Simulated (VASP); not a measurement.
# ZnNi (P4/mmm) in VASP: further runs, part 2 of 2

VASP 6.6.1.

## 5. Single point, PBE, collinear spin, ferromagnetic start

File INCAR:

```
SYSTEM = ZnNi
  PREC = Accurate
  ENCUT = 700
  EDIFF = 1E-6
  ISMEAR = 0
  SIGMA = 0.1
  LREAL = .FALSE.
  LASPH = .TRUE.
  NELM = 100
  ALGO = Normal
  ISIF = 2
  LWAVE = .FALSE.
  LCHARG = .FALSE.
  ISPIN = 2
  MAGMOM = 0 1
  LORBIT = 11
  LMAXMIX = 4
  GGA = PE
  NBANDS = 22
  ADDGRID = .FALSE.
```

File KPOINTS:

```
Automatic mesh
0
G
  13 13 11
  0 0 0
```

File POSCAR:

```
ZnNi
1.0
    2.7541809127      0.0000000000      0.0000000000
    0.0000000000      2.7541809127      0.0000000000
    0.0000000000      0.0000000000      3.2140000000
Zn Ni
1 1
Direct
    0.4675000000      0.4692220000      0.4952000000
    0.0240950000      0.0246690000     -0.0310750000
```

Potentials or basis: VASP PAW PBE potentials, release 64 (Zn, Ni).

Launch:

```bash
$ cat potpaw_PBE.64/Zn/POTCAR potpaw_PBE.64/Ni/POTCAR > POTCAR
$ mpirun -np 1 vasp_std > vasp.out
```

OUTCAR:

```text
SYSTEM = ZnNi
   PREC = Accurate
   ENCUT = 700
   EDIFF = 1E-6
   ISMEAR = 0
   LREAL = .FALSE.
   LASPH = .TRUE.
   NELM = 100
   ISIF = 2
   ISPIN = 2
   LORBIT = 11
   GGA = PE

 Found    930 irreducible k-points:

 Following reciprocal coordinates:
            Coordinates               Weight
  0.000000  0.000000  0.000000      1.000000
  0.076923  0.000000  0.000000      2.000000
  0.000000  0.076923  0.000000      2.000000
  0.153846  0.000000  0.000000      2.000000
  0.000000  0.153846  0.000000      2.000000
  0.230769  0.000000  0.000000      2.000000
   k-points           NKPTS =    930   k-points in BZ     NKDIM =    930   number of bands    NBANDS=     22
   number of dos      NEDOS =    301   number of ions     NIONS =      2
   total plane-waves  NPLWV =  16128
   dimension x,y,z NGX =    24 NGY =   24 NGZ =   28
   dimension x,y,z NGXF=    48 NGYF=   48 NGZF=   56
   ions per type =               1   1
   NGX,Y,Z   is equivalent  to a cutoff of  14.49, 14.49, 14.48 a.u.
   NGXF,Y,Z  is equivalent  to a cutoff of  28.97, 28.97, 28.97 a.u.
 SYSTEM =  ZnNi
   PREC   = accura    normal or accurate (medium, high low for compatibility)
   ISTART =      0    job   : 0-new  1-cont  2-samecut
   ICHARG =      2    charge: 1-file 2-atom 10-const
   ISPIN  =      2    spin polarized calculation?
   LNONCOLLINEAR =      F non collinear calculations
   LSORBIT =      F    spin-orbit coupling
   LASPH  =      T    aspherical Exc in radial PAW
   ENCUT  =  700.0 eV  51.45 Ry    7.17 a.u.   5.94  5.94  6.93*2*pi/ulx,y,z
   NELM   =    100;   NELMIN=  2; NELMDL= -5     # of ELM steps
   EDIFF  = 0.1E-05   stopping-criterion for ELM
[... 8 lines left out ...]
   TEBEG  =    0.0;   TEEND  =   0.0 temperature during run
   PSTRESS=    0.0 pullay stress
   NELECT =      22.0000    total number of electrons
   NUPDOWN=      -1.0000    fix difference up-down
   EMIN   =  10.00;   EMAX   =-10.00  energy-range for DOS
   EFERMI =   0.00;   METHOD = LEGACY
   ISMEAR =     0;   SIGMA  =   0.10  broadening in eV -4-tet -1-fermi 0-gaus
   EFERMI_NEDOS =   21; number of points for ismear=-14 and -15
   IALGO  =     38    algorithm
   IMIX   =      4    mixing-type and parameters
     AMIX     =   0.40;   BMIX     =  1.00
     AMIX_MAG =   1.60;   BMIX_MAG =  1.00
  volume/ion in A,a.u.               =      12.19        82.26
  Fermi-wavevector in a.u.,A,eV,Ry     =   1.581996  2.989539 34.051467  2.502712
  Thomas-Fermi vector in A             =   2.681987
   LORBIT       =     11    0 simple, 1 ext, 2 COOP (PROOUT), +10 PAW based schemes
[... 21 lines left out ...]
  ---------------------------------------------------
  free energy    TOTEN  =        -6.93264620 eV

  energy without entropy =       -6.92928228  energy(sigma->0) =       -6.93096424

 E-fermi :   5.9951     XC(G=0): -12.6474

 val. band max:        5.9944563482   @ k =   0.3846   0.3077   0.3636
 cond. band min:       5.9988044291   @ k =   0.3846   0.3846   0.2727
 fundamental gap:      0.0043480809
 Fermi energy:         5.9950624065

 spin component 1

 k-point     1 :       0.0000    0.0000    0.0000
  band No.  band energies     occupation
      1      -3.9981      1.00000
      2      -1.6539      1.00000
      3      -1.5810      1.00000
      4      -0.8802      1.00000
      5      -0.8256      1.00000
      6      -0.6881      1.00000
[... 139 lines left out ...]
     21      29.6383      0.00000
     22      31.0296      0.00000

 [... further k-points ...]

 spin component 2

 k-point     1 :       0.0000    0.0000    0.0000
  band No.  band energies     occupation
      1      -3.9986      1.00000
      2      -1.6541      1.00000
      3      -1.5812      1.00000
      4      -0.8804      1.00000
      5      -0.8257      1.00000
      6      -0.6883      1.00000
[... 139 lines left out ...]
     21      29.6379      0.00000
     22      31.0291      0.00000

 [... further k-points ...]
[... 5 lines left out ...]
  --------------------------------------------------------------------------------------
  -------------------------------------------------------------------------------------
  Total        0.2120345      0.2202372      0.7576882      0.3569518     -0.3187250     -0.3239625
  in kB       13.9343355     14.4733943     49.7932323     23.4579150    -20.9457506    -21.2899463
  external PRESSURE =      26.0669874 kB  Pullay stress =       0.0000000 kB

 VOLUME and BASIS-vectors are now :
 -----------------------------------------------------------------------------
  energy-cutoff  :      700.00
  volume of cell :       24.38
      direct lattice vectors                 reciprocal lattice vectors
     2.754180913  0.000000000  0.000000000     0.363084355  0.000000000  0.000000000
     0.000000000  2.754180913  0.000000000     0.000000000  0.363084355  0.000000000
     0.000000000  0.000000000  3.214000000     0.000000000  0.000000000  0.311138768

 POSITION                                       TOTAL-FORCE (eV/Angst)
 -----------------------------------------------------------------------------------
      1.28758      1.29232      1.59157         0.872963      0.857980     -0.678233
      0.06636      0.06794      3.11412        -0.872963     -0.857980      0.678233
 -----------------------------------------------------------------------------------
    total drift:                               -0.000546     -0.000761     -0.000187

  FREE ENERGIE OF THE ION-ELECTRON SYSTEM (eV)
  ---------------------------------------------------
  free  energy   TOTEN  =        -6.9326461977 eV

  energy  without entropy=       -6.9292822767  energy(sigma->0) =       -6.93096424

 total charge

# of ion       s       p       d       tot
------------------------------------------
    1        0.616   0.549   9.752  10.917
    2        0.430   0.419   8.438   9.286
--------------------------------------------------
tot          1.046   0.968  18.190  20.203

 magnetization (x)

# of ion       s       p       d       tot
------------------------------------------
    1       -0.000  -0.000  -0.000  -0.000
    2       -0.000  -0.000   0.000   0.000
--------------------------------------------------
tot         -0.000  -0.000   0.000   0.000
```

stdout:

```text
POSCAR found type information on POSCAR ZnNi
 POSCAR found :  2 types and       2 ions
 scaLAPACK will be used
 LDA part: xc-table for (Slater+PW92), standard interpolation
 POSCAR, INCAR and KPOINTS ok, starting setup
 FFT: planning ... GRIDC
 FFT: planning ... GRID_SOFT
 FFT: planning ... GRID
 WAVECAR not read
 entering main loop
```

Results:

```yaml
Free_energy: -6.9326 eV
Pressure: 2.6 GPa
Largest_force: 1.399 eV/Å
Band_gap_on_the_k_mesh: none (metal or under the smearing width)
Net_moment: 0.00 μB per cell
Valence_electrons_inside_the_program's_atomic_spheres: Zn 10.92; Ni 9.29
```
